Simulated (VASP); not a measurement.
# YPb3 (Pm-3m) in VASP: notebook

YPb3 is run at these levels: r2SCAN; tasks: single point.

Everything below comes from runs of VASP 6.6.1. Logs are shortened: lines on timing, memory, paths and dates and some standing lists are left out, and cuts for length are marked.

## (1) The cell of the first run

Symmetry: Pm-3m, No. 221, cubic system. Conventional cell: a = 4.658 Å, b = 4.658 Å, c = 4.658 Å, α = 90.00°, β = 90.00°, γ = 90.00°. Y (site symmetry m-3m) has 12 Pb at 3.29 Å within 4.3 Å. Within 4.3 Å of Pb (site symmetry 4/mmm) lie 4 Y at 3.29 Å and 8 Pb at 3.29 Å.

## (2) Single point, r2SCAN (25.27 Å³/atom)

POSCAR

```
YPb3
1.0
    4.6582943358      0.0000000000      0.0000000000
    0.0000000000      4.6582943358      0.0000000000
    0.0000000000      0.0000000000      4.6582943358
Y Pb
1 3
Direct
    0.0000000000      0.0000000000      0.0000000000
    0.0000000000      0.5000000000      0.5000000000
    0.5000000000      0.0000000000      0.5000000000
    0.5000000000      0.5000000000      0.0000000000
```

INCAR.step1

```
  PREC = Accurate
  ENCUT = 520
  ISMEAR = 0
  SIGMA = 0.1
  LREAL = False
  LASPH = True
  NELM = 80
  NBANDS = 34
  GGA = PE
  ALGO = Normal
  EDIFF = 1E-4
  LWAVE = True
  LCHARG = False
```

INCAR.step2

```
  PREC = Accurate
  ENCUT = 520
  EDIFF = 1E-6
  ISMEAR = 0
  SIGMA = 0.1
  LREAL = False
  LASPH = True
  NELM = 80
  ALGO = Normal
  ISIF = 2
  LWAVE = False
  LCHARG = False
  METAGGA = R2SCAN
  LMIXTAU = True
  NBANDS = 34
  ISTART = 1
```

KPOINTS

```
regular mesh
0
Gamma
  10 10 10
```

Potentials or basis: VASP PAW PBE potentials, release 64 (Y_sv, Pb_d).

Started as:

```console
$ cat potpaw_PBE.64/Y_sv/POTCAR potpaw_PBE.64/Pb_d/POTCAR > POTCAR
$ cp INCAR.step1 INCAR
$ mpirun -np 1 vasp_std > vasp.out
$ cp INCAR.step2 INCAR
$ mpirun -np 1 vasp_std > vasp.out
```

OUTCAR:

```text
PREC = Accurate
   ENCUT = 520
   EDIFF = 1E-6
   ISMEAR = 0
   LREAL = False
   LASPH = True
   NELM = 80
   ISIF = 2
   METAGGA = R2SCAN
   ISTART = 1

 ion  position               nearest neighbor table
   1  0.000  0.000  0.000-   2 3.29   3 3.29   4 3.29   2 3.29   3 3.29   2 3.29   4 3.29   2 3.29
                             3 3.29   4 3.29   3 3.29   4 3.29
   2  0.000  0.500  0.500-   1 3.29   3 3.29   4 3.29   1 3.29   4 3.29   1 3.29   3 3.29   1 3.29
                             3 3.29   4 3.29   4 3.29   3 3.29
   3  0.500  0.000  0.500-   1 3.29   2 3.29   4 3.29   1 3.29   4 3.29   2 3.29   4 3.29   4 3.29
                             1 3.29   2 3.29   1 3.29   2 3.29
   4  0.500  0.500  0.000-   1 3.29   2 3.29   3 3.29   2 3.29   3 3.29   1 3.29   3 3.29   3 3.29
                             1 3.29   2 3.29   2 3.29   1 3.29

  LATTYP: Found a simple cubic cell.
 ALAT       =     4.6582943358

  Lattice vectors:

 A1 = (   4.6582943358,   0.0000000000,   0.0000000000)
 A2 = (   0.0000000000,   4.6582943358,   0.0000000000)
 A3 = (   0.0000000000,   0.0000000000,   4.6582943358)

Analysis of symmetry for initial positions (statically):
=====================================================================
 Subroutine PRICEL returns:
 Original cell was already a primitive cell.

 Routine SETGRP: Setting up the symmetry group for a
 simple cubic supercell.

 Subroutine GETGRP returns: Found 48 space group operations
 (whereof 48 operations were pure point group operations)
 out of a pool of 48 trial point group operations.

The static configuration has the point symmetry O_h .

Analysis of symmetry for dynamics (positions and initial velocities):
=====================================================================
 Subroutine PRICEL returns:
 Original cell was already a primitive cell.

 Routine SETGRP: Setting up the symmetry group for a
 simple cubic supercell.

 Subroutine GETGRP returns: Found 48 space group operations
 (whereof 48 operations were pure point group operations)
 out of a pool of 48 trial point group operations.

The dynamic configuration has the point symmetry O_h .

 Subroutine INISYM returns: Found 48 space group operations
 (whereof 48 operations are pure point group operations),
 and found     1 'primitive' translations

----------------------------------------------------------------------------------------

                                     Primitive cell

  volume of cell :     101.0836

  direct lattice vectors                    reciprocal lattice vectors
     4.658294336  0.000000000  0.000000000     0.214670849  0.000000000  0.000000000
     0.000000000  4.658294336  0.000000000     0.000000000  0.214670849  0.000000000
     0.000000000  0.000000000  4.658294336     0.000000000  0.000000000  0.214670849

  length of vectors
     4.658294336  4.658294336  4.658294336     0.214670849  0.214670849  0.214670849

  position of ions in fractional coordinates (direct lattice)
     0.000000000  0.000000000  0.000000000
     0.000000000  0.500000000  0.500000000
     0.500000000  0.000000000  0.500000000
     0.500000000  0.500000000  0.000000000

  ion indices of the primitive-cell ions
   primitive index   ion index
                 1           1
                 2           2
                 3           3
                 4           4

----------------------------------------------------------------------------------------

 KPOINTS: regular mesh

Automatic generation of k-mesh.
 Grid dimensions read from file:
 generate k-points for:   10   10   10

 Generating k-lattice:

  Cartesian coordinates                     Fractional coordinates (reciprocal lattice)
     0.021467085  0.000000000  0.000000000     0.100000000  0.000000000  0.000000000
     0.000000000  0.021467085  0.000000000     0.000000000  0.100000000  0.000000000
     0.000000000  0.000000000  0.021467085     0.000000000  0.000000000  0.100000000

  Length of vectors
     0.021467085  0.021467085  0.021467085

  Shift w.r.t. Gamma in fractional coordinates (k-lattice)
     0.000000000  0.000000000  0.000000000

 Subroutine IBZKPT returns following result:
 ===========================================

 Found     56 irreducible k-points:

 Following reciprocal coordinates:
            Coordinates               Weight
  0.000000  0.000000  0.000000      1.000000
  0.100000  0.000000  0.000000      6.000000
  0.200000  0.000000  0.000000      6.000000
  0.300000  0.000000  0.000000      6.000000
  0.400000  0.000000  0.000000      6.000000
  0.500000  0.000000  0.000000      3.000000
[... 16 lines left out ...]
  0.200000  0.100000  0.100000     24.000000
  0.300000  0.100000  0.100000     24.000000
 [... further k-points ...]
   k-points           NKPTS =     56   k-points in BZ     NKDIM =     56   number of bands    NBANDS=     34
   number of dos      NEDOS =    301   number of ions     NIONS =      4
   total plane-waves  NPLWV =  46656
   dimension x,y,z NGX =    36 NGY =   36 NGZ =   36
   dimension x,y,z NGXF=    72 NGYF=   72 NGZF=   72
   ions per type =               1   3
   NGX,Y,Z   is equivalent  to a cutoff of  12.85, 12.85, 12.85 a.u.
   NGXF,Y,Z  is equivalent  to a cutoff of  25.70, 25.70, 25.70 a.u.
 SYSTEM =  unknown system
   PREC   = accura    normal or accurate (medium, high low for compatibility)
   ISTART =      1    job   : 0-new  1-cont  2-samecut
   ICHARG =      0    charge: 1-file 2-atom 10-const
   ISPIN  =      1    spin polarized calculation?
   LNONCOLLINEAR =      F non collinear calculations
   LSORBIT =      F    spin-orbit coupling
   LASPH  =      T    aspherical Exc in radial PAW
   ENCUT  =  520.0 eV  38.22 Ry    6.18 a.u.   8.66  8.66  8.66*2*pi/ulx,y,z
   NELM   =     80;   NELMIN=  2; NELMDL=  0     # of ELM steps
   EDIFF  = 0.1E-05   stopping-criterion for ELM
   LREAL  =      F    real-space projection
   EDIFFG = 0.1E-04   stopping-criterion for IOM
   NSW    =      0    number of steps for IOM
   IBRION =     -1    ionic relax: 0-MD 1-quasi-New 2-CG
   NFREE  =      0    steps in history (QN), initial steepest desc. (CG)
   ISIF   =      2    stress and relaxation
   ISYM   =      2    0-nonsym 1-usesym 2-fastsym
   POTIM  = 0.5000    time-step for ionic-motion
   TEBEG  =    0.0;   TEEND  =   0.0 temperature during run
   PSTRESS=    0.0 pullay stress
   NELECT =      53.0000    total number of electrons
   NUPDOWN=      -1.0000    fix difference up-down
   EMIN   =  10.00;   EMAX   =-10.00  energy-range for DOS
   EFERMI =   0.00;   METHOD = LEGACY
   ISMEAR =     0;   SIGMA  =   0.10  broadening in eV -4-tet -1-fermi 0-gaus
   EFERMI_NEDOS =   21; number of points for ismear=-14 and -15
   IALGO  =     38    algorithm
   IMIX   =      4    mixing-type and parameters
     AMIX     =   0.40;   BMIX     =  1.00
     AMIX_MAG =   1.60;   BMIX_MAG =  1.00
  volume/ion in A,a.u.               =      25.27       170.54
  Fermi-wavevector in a.u.,A,eV,Ry     =   1.320099  2.494626 23.710350  1.742662
  Thomas-Fermi vector in A             =   2.449950
   LORBIT       =      0    0 simple, 1 ext, 2 COOP (PROOUT), +10 PAW based schemes
   METAGGA = R2SCAN    functional components
   LHFCALC =     F    Hartree Fock is set to
   AEXX    =    0.0000 exact exchange contribution
   IVDW    =     0    specifies the selected vdW correction
   LEPSILON=     F    determine dielectric tensor
   LRPA    =     F    only Hartree local field effects (RPA)
 non-spin polarized calculation
 Gauss-broadening in eV      SIGMA  =   0.10
  energy-cutoff  :      520.00
  volume of cell :      101.08
 maximum number of plane-waves:      2800
 NGX is ok and might be reduce to    36
   NGX = 17   NGY = 17   NGZ = 17

 number of electron      52.9999984 magnetization

 Free energy of the ion-electron system (eV)
  ---------------------------------------------------
  ext. energy  EPLUGINS =         0.00000000
  ---------------------------------------------------
  free energy    TOTEN  =      -190.25556211 eV

  energy without entropy =     -190.24875611  energy(sigma->0) =     -190.25215911

 E-fermi :   8.5812     XC(G=0): -11.7912

 val. band max:        8.5734773459   @ k =   0.5000   0.4000   0.0000
 cond. band min:       8.6026157170   @ k =   0.3000   0.0000   0.0000
 fundamental gap:      0.0291383711
 Fermi energy:         8.5811781432

 k-point     1 :       0.0000    0.0000    0.0000
  band No.  band energies     occupation
      1     -36.4822      2.00000
      2     -15.8558      2.00000
      3     -15.8558      2.00000
      4     -15.8558      2.00000
      5      -9.5983      2.00000
      6      -9.5983      2.00000
[... 26 lines left out ...]
     33      10.5682      0.00000
     34      10.7600      0.00000

 k-point     2 :       0.1000    0.0000    0.0000
  band No.  band energies     occupation
      1     -36.4821      2.00000
      2     -15.8602      2.00000
      3     -15.8564      2.00000
      4     -15.8564      2.00000
      5      -9.5950      2.00000
      6      -9.5820      2.00000
[... 26 lines left out ...]
     33      11.2532      0.00000
     34      11.8095      0.00000

 k-point     3 :       0.2000    0.0000    0.0000
  band No.  band energies     occupation
      1     -36.4819      2.00000
      2     -15.8717      2.00000
      3     -15.8580      2.00000
      4     -15.8580      2.00000
      5      -9.5860      2.00000
      6      -9.5362      2.00000
[... 26 lines left out ...]
     33      12.0117      0.00000
     34      12.3277      0.00000
[... 704 lines left out ...]
 k-point    23 :       0.2000    0.1000    0.1000
  band No.  band energies     occupation
      1     -36.4817      2.00000
      2     -15.8729      2.00000
      3     -15.8625      2.00000
      4     -15.8608      2.00000
      5      -9.5649      2.00000
      6      -9.5342      2.00000
[... 26 lines left out ...]
     33      12.0773      0.00000
     34      12.8029      0.00000

 k-point    24 :       0.3000    0.1000    0.1000
  band No.  band energies     occupation
      1     -36.4814      2.00000
      2     -15.8853      2.00000
      3     -15.8646      2.00000
      4     -15.8622      2.00000
      5      -9.5503      2.00000
      6      -9.4876      2.00000
[... 26 lines left out ...]
     33      12.4471      0.00000
     34      12.7813      0.00000

 [... further k-points ...]

------------------------ aborting loop because EDIFF is reached ----------------------------------------

  FORCE on cell =-STRESS in cart. coord.  units (eV):
  Direction    XX          YY          ZZ          XY          YZ          ZX
  --------------------------------------------------------------------------------------
  -------------------------------------------------------------------------------------
  Total        5.9037824      5.9037824      5.9037824     -0.0000000     -0.0000000      0.0000000
  in kB       93.5750666     93.5750666     93.5750666     -0.0000000     -0.0000000      0.0000000
  external PRESSURE =      93.5750666 kB  Pullay stress =       0.0000000 kB

 VOLUME and BASIS-vectors are now :
 -----------------------------------------------------------------------------
  energy-cutoff  :      520.00
  volume of cell :      101.08
      direct lattice vectors                 reciprocal lattice vectors
     4.658294336  0.000000000  0.000000000     0.214670849  0.000000000  0.000000000
     0.000000000  4.658294336  0.000000000     0.000000000  0.214670849  0.000000000
     0.000000000  0.000000000  4.658294336     0.000000000  0.000000000  0.214670849

 POSITION                                       TOTAL-FORCE (eV/Angst)
 -----------------------------------------------------------------------------------
      0.00000      0.00000      0.00000         0.000000      0.000000      0.000000
      0.00000      2.32915      2.32915         0.000000      0.000000      0.000000
      2.32915      0.00000      2.32915         0.000000      0.000000      0.000000
      2.32915      2.32915      0.00000         0.000000      0.000000      0.000000
 -----------------------------------------------------------------------------------
    total drift:                                0.000000      0.000000      0.000000

  FREE ENERGIE OF THE ION-ELECTRON SYSTEM (eV)
  ---------------------------------------------------
  free  energy   TOTEN  =      -190.2555621113 eV

  energy  without entropy=     -190.2487561117  energy(sigma->0) =     -190.25215911
```

Wall time 4 min (1 thread of Intel Xeon 6975P-C (Granite Rapids), shared host); peak memory 0.34 GiB.

What came out:

| Property | Result |
| --- | --- |
| Free energy | -190.2556 eV |
| Pressure | 9.4 GPa |
| Band gap on the k mesh | zero (an odd number of electrons rules out a gap without spin polarisation) |

Caveat: the cell stands under pressure; the PAW data sets were made with another functional, which shifts forces and pressure a little; spin-orbit coupling is left out, which moves the levels of the heavy elements.

## (3) Single point, r2SCAN (26.13 Å³/atom)

This run uses another cell than the first one, of 26.13 Å³/atom.

POSCAR

```
YPb3
1.0
    4.7106391029      0.0000000000      0.0000000000
    0.0000000000      4.7106391029      0.0000000000
    0.0000000000      0.0000000000      4.7106391029
Y Pb
1 3
Direct
    0.0000000000      0.0000000000      0.0000000000
    0.0000000000      0.5000000000      0.5000000000
    0.5000000000      0.0000000000      0.5000000000
    0.5000000000      0.5000000000      0.0000000000
```

INCAR.step1

```
PREC = Accurate
ENCUT = 520
ISMEAR = 0
SIGMA = 0.1
LREAL = False
LASPH = True
NELM = 80
NBANDS = 34
GGA = PE
ALGO = Normal
EDIFF = 1E-4
LWAVE = True
LCHARG = False
```

INCAR.step2

```
PREC = Accurate
ENCUT = 520
EDIFF = 1E-6
ISMEAR = 0
SIGMA = 0.1
LREAL = False
LASPH = True
NELM = 80
ALGO = Normal
ISIF = 2
LWAVE = False
LCHARG = False
METAGGA = R2SCAN
LMIXTAU = True
NBANDS = 34
ISTART = 1
```

KPOINTS is that of step 2.

Potentials or basis: VASP PAW PBE potentials, release 64 (Y_sv, Pb_d).

Started as:

```console
$ cat potpaw_PBE.64/Y_sv/POTCAR potpaw_PBE.64/Pb_d/POTCAR > POTCAR
$ cp INCAR.step1 INCAR
$ mpirun -np 1 vasp_std > vasp.out
$ cp INCAR.step2 INCAR
$ mpirun -np 1 vasp_std > vasp.out
```

Run time: 4.3 min. Hardware: 1 thread of Intel Xeon 6975P-C (Granite Rapids), shared host; peak memory 0.34 GiB.

It converged, with:

| Quantity | Value |
| --- | --- |
| Free energy | -190.4259 eV |
| Pressure | 6.4 GPa |
| Band gap on the k mesh | zero (an odd number of electrons rules out a gap without spin polarisation) |

Levels at points of the mesh, in eV from the Fermi level:
| k point | band 22 | band 23 | band 24 | band 25 | band 26 | band 27 | band 28 | band 29 | band 30 | band 31 |
| --- | --- | --- | --- | --- | --- | --- | --- | --- | --- | --- |
| (0.00, 0.00, 0.00) | -7.09 | -3.39 | -3.39 | -3.39 | 1.53 | 1.53 | 1.53 | 1.74 | 1.74 | 1.97 |
| (0.50, 0.00, 0.00) | -6.69 | -2.91 | -2.91 | -1.98 | -0.60 | -0.22 | -0.22 | 1.06 | 1.55 | 2.28 |
| (0.50, 0.50, 0.00) | -9.40 | -5.12 | -1.60 | -1.60 | -1.12 | 0.29 | 0.29 | 0.30 | 1.81 | 1.83 |
| (0.50, 0.50, 0.50) | -9.03 | -5.31 | -4.07 | -4.07 | -4.07 | 1.38 | 2.46 | 2.46 | 3.01 | 3.01 |

Caveat: the cell stands under pressure; the PAW data sets were made with another functional, which shifts forces and pressure a little; spin-orbit coupling is left out, which moves the levels of the heavy elements.

## (4) Single point, r2SCAN (26.99 Å³/atom)

This run uses another cell than the first one, of 26.99 Å³/atom.

POSCAR

```
YPb3
1.0
    4.7618457136      0.0000000000      0.0000000000
    0.0000000000      4.7618457136      0.0000000000
    0.0000000000      0.0000000000      4.7618457136
Y Pb
1 3
Direct
    0.0000000000      0.0000000000      0.0000000000
    0.0000000000      0.5000000000      0.5000000000
    0.5000000000      0.0000000000      0.5000000000
    0.5000000000      0.5000000000      0.0000000000
```

INCAR.step1

```
PREC = Accurate ; ENCUT = 520
ISMEAR = 0 ; SIGMA = 0.1
LREAL = False ; LASPH = True
NELM = 60 ; NBANDS = 34
GGA = PE ; ALGO = Normal
EDIFF = 1E-4 ; LWAVE = True
LCHARG = False
```

INCAR.step2

```
PREC = Accurate ; ENCUT = 520
EDIFF = 1E-6 ; ISMEAR = 0
SIGMA = 0.1 ; LREAL = False
LASPH = True ; NELM = 60
ALGO = Normal ; ISIF = 2
LWAVE = False ; LCHARG = False
METAGGA = R2SCAN ; LMIXTAU = True
NBANDS = 34 ; ISTART = 1
```

KPOINTS is that of step 3.

Started as:

```console
$ cat potpaw_PBE.64/Y_sv/POTCAR potpaw_PBE.64/Pb_d/POTCAR > POTCAR
$ cp INCAR.step1 INCAR
$ mpirun -np 1 vasp_std > vasp.out
$ cp INCAR.step2 INCAR
$ mpirun -np 1 vasp_std > vasp.out
```

Wall time 4.6 min (1 thread of Intel Xeon 6975P-C (Granite Rapids), shared host); peak memory 0.35 GiB.

It converged, with:

```yaml
Free_energy: -190.5372 eV
Pressure: 3.9 GPa
Band_gap_on_the_k_mesh: zero (an odd number of electrons rules out a gap without spin polarisation)
```

Levels at points of the mesh, in eV from the Fermi level:
```
           k point  band 22  band 23  band 24  band 25  band 26  band 27  band 28  band 29  band 30  band 31
(0.00, 0.00, 0.00)    -7.09    -3.27    -3.27    -3.27     1.51     1.51     1.51     1.68     1.68     1.95
(0.50, 0.00, 0.00)    -6.72    -2.78    -2.78    -1.87    -0.67    -0.22    -0.22     1.05     1.54     2.24
(0.50, 0.50, 0.00)    -9.30    -4.96    -1.52    -1.52    -1.11     0.25     0.25     0.32     1.79     1.79
(0.50, 0.50, 0.50)    -8.95    -5.10    -3.95    -3.95    -3.95     1.27     2.41     2.41     2.91     2.91
```

Caveat: the cell stands under pressure; the PAW data sets were made with another functional, which shifts forces and pressure a little; spin-orbit coupling is left out, which moves the levels of the heavy elements.

## (5) The runs side by side

```tsv
cell	gap on the mesh (eV)	pressure (GPa)
a = 4.658 Å, 4 atoms	none	9.4
a = 4.711 Å, 4 atoms	none	6.4
a = 4.762 Å, 4 atoms	none	3.9
```

Alike in all rows: task single point; level r2SCAN; potentials or basis VASP PAW PBE potentials, release 64 (Y_sv, Pb_d); no spin polarisation; k mesh 10 × 10 × 10; cutoff (eV) 520; smearing gaussian 0.1 eV.

Caveats: the cell stands under pressure; the PAW data sets were made with another functional, which shifts forces and pressure a little; spin-orbit coupling is left out, which moves the levels of the heavy elements.

Total energies depend on the potentials used, so only differences within one code and one set of settings carry meaning.

The gap in the log of VASP goes by the Fermi energy; the results here count the filled bands.